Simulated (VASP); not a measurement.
# BAs (Imm2) in VASP: notebook

One crystal, BAs, is run at these levels: LDA; tasks: single point.

Everything below comes from runs of VASP 6.6.1. Logs are shortened: lines on timing, memory, paths and dates and some standing lists are left out, and cuts for length are marked.

## Step 1: The cell of the first run

Symmetry: Imm2, No. 44, orthorhombic system. The conventional cell has a = 3.370 Å, b = 3.412 Å, c = 4.825 Å, α = 90.00°, β = 90.00°, γ = 90.00°. B (site symmetry mm2) has 4 As at 2.07 to 2.09 Å as nearest neighbours. Around As (site symmetry mm2) lie 4 B at 2.07 to 2.09 Å.

## Step 2: Single point, LDA (biaxial strain +1%)

Contents of INCAR:

```
SYSTEM = BAs
  PREC = Accurate
  ENCUT = 520
  EDIFF = 1E-6
  ISMEAR = 0
  SIGMA = 0.01
  LREAL = .False.
  LASPH = .True.
  NELM = 100
  ALGO = Normal
  ISIF = 2
  LWAVE = .False.
  LCHARG = .False.
  GGA = CA
  NBANDS = 11
  LUSENCCL = .False.
```

Contents of KPOINTS:

```
regular mesh
0
Gamma
  6 6 6
  0 0 0
```

Contents of POSCAR:

```
BAs
1.0
   -1.7058137955     -2.4123849983      1.6849187580
    1.7058137955     -2.4123849983      1.6849187580
    0.0000000000      0.0000000035      3.3698375110
B As
1 1
Direct
    0.0004701544      0.0004701544     -0.0004701544
    0.7495298456      0.7495298456      0.7504701544
```

Potentials or basis: VASP PAW LDA potentials, release 64 (B, As).

Run with:

```console
$ cat potpaw_LDA.64/B/POTCAR potpaw_LDA.64/As/POTCAR > POTCAR
$ mpirun -np 1 vasp_std > vasp.out
```

OUTCAR:

```text
SYSTEM = BAs
   PREC = Accurate
   ENCUT = 520
   EDIFF = 1E-6
   ISMEAR = 0
   LREAL = .False.
   LASPH = .True.
   NELM = 100
   ISIF = 2
   GGA = CA

 ion  position               nearest neighbor table
   1  0.000  0.000  1.000-   2 2.07   2 2.07   2 2.09   2 2.09
   2  0.750  0.750  0.750-   1 2.07   1 2.07   1 2.09   1 2.09

  LATTYP: Found a body centered orthorhombic cell.
 ALAT       =     3.3698375110
 B/A-ratio  =     1.0124012152
 C/A-ratio  =     1.4317515264

  Lattice vectors:

 A1 = (   1.7058137955,   2.4123849983,  -1.6849187580)
 A2 = (  -1.7058137955,   2.4123850018,   1.6849187530)
 A3 = (   1.7058137955,  -2.4123849983,   1.6849187580)

Analysis of symmetry for initial positions (statically):
=====================================================================
 Subroutine PRICEL returns:
 Original cell was already a primitive cell.

 Routine SETGRP: Setting up the symmetry group for a
 body centered orthorhombic supercell.

 Subroutine GETGRP returns: Found  4 space group operations
 (whereof  4 operations were pure point group operations)
 out of a pool of  8 trial point group operations.

The static configuration has the point symmetry C_2v.

Analysis of symmetry for dynamics (positions and initial velocities):
=====================================================================
 Subroutine PRICEL returns:
 Original cell was already a primitive cell.

 Routine SETGRP: Setting up the symmetry group for a
 body centered orthorhombic supercell.

 Subroutine GETGRP returns: Found  4 space group operations
 (whereof  4 operations were pure point group operations)
 out of a pool of  8 trial point group operations.

The dynamic configuration has the point symmetry C_2v.

 Subroutine INISYM returns: Found  4 space group operations
 (whereof  4 operations are pure point group operations),
 and found     1 'primitive' translations

----------------------------------------------------------------------------------------

                                     Primitive cell

  volume of cell :      27.7343

  direct lattice vectors                    reciprocal lattice vectors
    -1.705813795 -2.412384998  1.684918758    -0.293115228 -0.207263766  0.000000000
     1.705813795 -2.412384998  1.684918758     0.293115228 -0.207263766  0.000000000
     0.000000000  0.000000003  3.369837511     0.000000000  0.207263766  0.296750213

  length of vectors
     3.401228206  3.401228206  3.369837511     0.358991373  0.358991373  0.361965410

  position of ions in fractional coordinates (direct lattice)
     0.000470154  0.000470154  0.999529846
     0.749529846  0.749529846  0.750470154

  ion indices of the primitive-cell ions
   primitive index   ion index
                 1           1
                 2           2

----------------------------------------------------------------------------------------

 KPOINTS: regular mesh

Automatic generation of k-mesh.
 Grid dimensions read from file:
 generate k-points for:    6    6    6

 Generating k-lattice:

  Cartesian coordinates                     Fractional coordinates (reciprocal lattice)
    -0.048852538 -0.034543961  0.000000000     0.166666667  0.000000000  0.000000000
     0.048852538 -0.034543961  0.000000000     0.000000000  0.166666667  0.000000000
     0.000000000  0.034543961  0.049458369     0.000000000  0.000000000  0.166666667

  Length of vectors
     0.059831895  0.059831895  0.060327568

  Shift w.r.t. Gamma in fractional coordinates (k-lattice)
     0.000000000  0.000000000  0.000000000

 Subroutine IBZKPT returns following result:
 ===========================================

 Found     46 irreducible k-points:

 Following reciprocal coordinates:
            Coordinates               Weight
  0.000000  0.000000  0.000000      1.000000
  0.166667  0.000000  0.000000      4.000000
  0.333333  0.000000  0.000000      4.000000
  0.500000  0.000000  0.000000      2.000000
  0.166667  0.166667  0.000000      2.000000
  0.333333  0.166667  0.000000      4.000000
[... 16 lines left out ...]
 -0.166667  0.333333  0.166667      4.000000
  0.500000  0.500000  0.166667      4.000000
 [... further k-points ...]
   k-points           NKPTS =     46   k-points in BZ     NKDIM =     46   number of bands    NBANDS=     11
   number of dos      NEDOS =    301   number of ions     NIONS =      2
   total plane-waves  NPLWV =  21952
   dimension x,y,z NGX =    28 NGY =   28 NGZ =   28
   dimension x,y,z NGXF=    56 NGYF=   56 NGZF=   56
   ions per type =               1   1
   NGX,Y,Z   is equivalent  to a cutoff of  13.69, 13.69, 13.81 a.u.
   NGXF,Y,Z  is equivalent  to a cutoff of  27.37, 27.37, 27.63 a.u.
 SYSTEM =  BAs
   PREC   = accura    normal or accurate (medium, high low for compatibility)
   ISTART =      0    job   : 0-new  1-cont  2-samecut
   ICHARG =      2    charge: 1-file 2-atom 10-const
   ISPIN  =      1    spin polarized calculation?
   LNONCOLLINEAR =      F non collinear calculations
   LSORBIT =      F    spin-orbit coupling
   LASPH  =      T    aspherical Exc in radial PAW
   ENCUT  =  520.0 eV  38.22 Ry    6.18 a.u.   6.32  6.32  6.27*2*pi/ulx,y,z
   NELM   =    100;   NELMIN=  2; NELMDL= -5     # of ELM steps
   EDIFF  = 0.1E-05   stopping-criterion for ELM
   LREAL  =      F    real-space projection
   EDIFFG = 0.1E-04   stopping-criterion for IOM
   NSW    =      0    number of steps for IOM
   IBRION =     -1    ionic relax: 0-MD 1-quasi-New 2-CG
   NFREE  =      0    steps in history (QN), initial steepest desc. (CG)
   ISIF   =      2    stress and relaxation
   ISYM   =      2    0-nonsym 1-usesym 2-fastsym
   POTIM  = 0.5000    time-step for ionic-motion
   TEBEG  =    0.0;   TEEND  =   0.0 temperature during run
   PSTRESS=    0.0 pullay stress
   NELECT =       8.0000    total number of electrons
   NUPDOWN=      -1.0000    fix difference up-down
   EMIN   =  10.00;   EMAX   =-10.00  energy-range for DOS
   EFERMI =   0.00;   METHOD = LEGACY
   ISMEAR =     0;   SIGMA  =   0.01  broadening in eV -4-tet -1-fermi 0-gaus
   EFERMI_NEDOS =   21; number of points for ismear=-14 and -15
   IALGO  =     38    algorithm
   IMIX   =      4    mixing-type and parameters
     AMIX     =   0.40;   BMIX     =  1.00
     AMIX_MAG =   1.60;   BMIX_MAG =  1.00
  volume/ion in A,a.u.               =      13.87        93.58
  Fermi-wavevector in a.u.,A,eV,Ry     =   1.081681  2.044080 15.919268  1.170033
  Thomas-Fermi vector in A             =   2.217703
   LORBIT       =      0    0 simple, 1 ext, 2 COOP (PROOUT), +10 PAW based schemes
   GGA     = CA    functional components
   LHFCALC =     F    Hartree Fock is set to
   AEXX    =    0.0000 exact exchange contribution
   IVDW    =     0    specifies the selected vdW correction
   LEPSILON=     F    determine dielectric tensor
   LRPA    =     F    only Hartree local field effects (RPA)
 non-spin polarized calculation
 Gauss-broadening in eV      SIGMA  =   0.01
  energy-cutoff  :      520.00
  volume of cell :       27.73
 maximum number of plane-waves:       759
 NGX is ok and might be reduce to    28
   NGX = 13   NGY = 13   NGZ = 13

 number of electron       8.0000000 magnetization

 Free energy of the ion-electron system (eV)
  ---------------------------------------------------
  ext. energy  EPLUGINS =         0.00000000
  ---------------------------------------------------
  free energy    TOTEN  =       -12.88713272 eV

  energy without entropy =      -12.88713272  energy(sigma->0) =      -12.88713272

 E-fermi :   6.1017     XC(G=0): -10.7094

 val. band max:        6.0308939442   @ k =   0.0000   0.0000   0.0000
 cond. band min:       7.1747355689   @ k =   0.3333   0.0000   0.3333
 fundamental gap:      1.1438416246
 Fermi energy:         6.1017434719

 k-point     1 :       0.0000    0.0000    0.0000
  band No.  band energies     occupation
      1      -9.2548      2.00000
      2       5.9253      2.00000
      3       5.9435      2.00000
      4       6.0309      2.00000
      5       9.0818      0.00000
      6       9.1986      0.00000
      7       9.2762      0.00000
      8      10.4561      0.00000
      9      15.2346      0.00000
     10      18.8366      0.00000
     11      19.0093      0.00000

 k-point     2 :       0.1667    0.0000    0.0000
  band No.  band energies     occupation
      1      -8.8156      2.00000
      2       2.9966      2.00000
      3       5.2756      2.00000
      4       5.3755      2.00000
      5       9.2001      0.00000
      6      10.0369      0.00000
      7      10.1297      0.00000
      8      12.3870      0.00000
      9      16.6223      0.00000
     10      17.1511      0.00000
     11      17.3408      0.00000

 k-point     3 :       0.3333    0.0000    0.0000
  band No.  band energies     occupation
      1      -7.5943      2.00000
      2      -0.7007      2.00000
      3       4.4675      2.00000
      4       4.5659      2.00000
      5       8.7890      0.00000
      6      10.6985      0.00000
      7      10.8084      0.00000
      8      14.4289      0.00000
      9      17.1728      0.00000
     10      17.8283      0.00000
     11      18.0051      0.00000
[... 267 lines left out ...]
 k-point    23 :      -0.1667    0.3333    0.1667
  band No.  band energies     occupation
      1      -6.5498      2.00000
      2      -0.6571      2.00000
      3       1.1335      2.00000
      4       2.8413      2.00000
      5       9.6910      0.00000
      6      11.1008      0.00000
      7      11.9035      0.00000
      8      14.7827      0.00000
      9      17.1533      0.00000
     10      19.4837      0.00000
     11      21.6360      0.00000

 k-point    24 :       0.5000    0.5000    0.1667
  band No.  band energies     occupation
      1      -5.7488      2.00000
      2      -1.5939      2.00000
      3       1.0883      2.00000
      4       2.3256      2.00000
      5       7.6903      0.00000
      6       9.9624      0.00000
      7      15.0833      0.00000
      8      15.3081      0.00000
      9      17.8850      0.00000
     10      21.3429      0.00000
     11      21.8421      0.00000

 [... further k-points ...]

------------------------ aborting loop because EDIFF is reached ----------------------------------------

  FORCE on cell =-STRESS in cart. coord.  units (eV):
  Direction    XX          YY          ZZ          XY          YZ          ZX
  --------------------------------------------------------------------------------------
  -------------------------------------------------------------------------------------
  Total       -1.1543290     -1.0699182     -0.5411733      0.0000000      0.0000000      0.0000000
  in kB      -66.6842050    -61.8078976    -31.2629354      0.0000000      0.0000000      0.0000000
  external PRESSURE =     -53.2516793 kB  Pullay stress =       0.0000000 kB

 VOLUME and BASIS-vectors are now :
 -----------------------------------------------------------------------------
  energy-cutoff  :      520.00
  volume of cell :       27.73
      direct lattice vectors                 reciprocal lattice vectors
    -1.705813795 -2.412384998  1.684918758    -0.293115228 -0.207263766  0.000000000
     1.705813795 -2.412384998  1.684918758     0.293115228 -0.207263766  0.000000000
     0.000000000  0.000000003  3.369837511     0.000000000  0.207263766  0.296750213

 POSITION                                       TOTAL-FORCE (eV/Angst)
 -----------------------------------------------------------------------------------
      0.00000     -0.00227      3.36984         0.000000     -0.001784      0.000000
      0.00000     -3.61631      5.05476         0.000000      0.001784     -0.000000
 -----------------------------------------------------------------------------------
    total drift:                               -0.000000      0.000078      0.000000

  FREE ENERGIE OF THE ION-ELECTRON SYSTEM (eV)
  ---------------------------------------------------
  free  energy   TOTEN  =       -12.8871327168 eV

  energy  without entropy=      -12.8871327168  energy(sigma->0) =      -12.88713272
```

Run time: 50 s. Hardware: 1 × NVIDIA H100 80GB with 1 thread of Intel Xeon Platinum 8481C at 2.70GHz (Sapphire Rapids), shared host; peak memory 1.1 GiB.

What came out:

* Free energy: -12.8871 eV
* Pressure: -5.3 GPa
* Band gap on the k mesh: 1.14 eV, indirect (least direct gap 3.05 eV)

Levels at points of the mesh, in eV from the valence-band top:
```csv
k point,band 1,band 2,band 3,band 4,band 5,band 6,band 7,band 8,band 9
"(0.00, 0.00, 0.00)",-15.29,-0.11,-0.09,0.00,3.05,3.17,3.25,4.43,9.20
"(0.50, 0.00, 0.00)",-12.54,-8.70,-1.86,-1.76,2.59,4.64,4.76,8.62,12.26
"(0.50, 0.50, 0.00)",-11.27,-8.43,-4.12,-3.94,1.24,1.51,10.97,11.03,12.38
"(0.00, 0.00, 0.50)",-12.45,-8.69,-1.92,-1.87,2.44,4.61,4.64,8.55,12.28
"(0.50, 0.00, 0.50)",-11.22,-8.38,-4.09,-4.08,1.26,1.34,10.96,11.03,12.45
```

## Step 3: Single point, LDA (biaxial strain -0.5%)

Contents of INCAR:

```
PREC     = Accurate       # precision mode
ENCUT    = 520            # plane-wave cutoff, eV
EDIFF    = 1E-6           # SCF threshold, eV
ISMEAR   = 0              # smearing method
SIGMA    = 0.01           # smearing width, eV
LREAL    = F              # projectors in reciprocal space
LASPH    = T              # aspherical terms in the spheres
NELM     = 100            # most SCF steps
ALGO     = Normal         # electronic algorithm
ISIF     = 2              # what is computed and relaxed
LWAVE    = F              # write WAVECAR
LCHARG   = T              # write CHGCAR
LELF     = T              # ELF
LVHAR    = T            
NBANDS   = 11             # bands
LUSENCCL = F
```

Contents of KPOINTS:

```
regular mesh
0
Gamma
  6 6 6
```

Contents of POSCAR:

```
BAs
1.0
   -1.6804799273     -2.3765574982      1.6911397613
    1.6804799273     -2.3765574982      1.6911397613
    0.0000000000      0.0000000036      3.3822795176
B As
1 1
Direct
   -0.0002776086     -0.0002776086      0.0002776086
    0.7502776086      0.7502776086      0.7497223914
```

Potentials or basis: VASP PAW LDA potentials, release 64 (B, As).

Run with:

```console
$ cat potpaw_LDA.64/B/POTCAR potpaw_LDA.64/As/POTCAR > POTCAR
$ mpirun -np 1 vasp_std > vasp.out
```

Run time: 49 s. Hardware: 1 × NVIDIA H100 80GB with 1 thread of Intel Xeon Platinum 8481C at 2.70GHz (Sapphire Rapids), shared host; peak memory 1.1 GiB.

It converged, with:

| Item | Value |
| --- | --- |
| Free energy | -12.9050 eV |
| Pressure | -1.9 GPa |
| Band gap on the k mesh | 1.17 eV, indirect (least direct gap 3.20 eV) |

Stress tensor (GPa, compression positive):
```
-1.12  0.00  0.00
 0.00 -1.42  0.00
 0.00  0.00 -3.02
```

Levels at points of the mesh, in eV from the valence-band top:
| k point | band 1 | band 2 | band 3 | band 4 | band 5 | band 6 | band 7 | band 8 | band 9 |
| --- | --- | --- | --- | --- | --- | --- | --- | --- | --- |
| (0.00, 0.00, 0.00) | -15.48 | -0.05 | -0.01 | 0.00 | 3.20 | 3.22 | 3.29 | 4.79 | 9.38 |
| (0.50, 0.00, 0.00) | -12.57 | -8.84 | -1.90 | -1.85 | 2.68 | 4.69 | 4.75 | 8.67 | 12.53 |
| (0.50, 0.50, 0.00) | -11.28 | -8.48 | -4.20 | -4.11 | 1.24 | 1.40 | 11.28 | 11.31 | 12.72 |
| (0.00, 0.00, 0.50) | -12.61 | -8.84 | -1.84 | -1.82 | 2.76 | 4.75 | 4.76 | 8.70 | 12.50 |
| (0.50, 0.00, 0.50) | -11.30 | -8.51 | -4.13 | -4.12 | 1.32 | 1.39 | 11.27 | 11.32 | 12.69 |

A k mesh can miss the band edges.
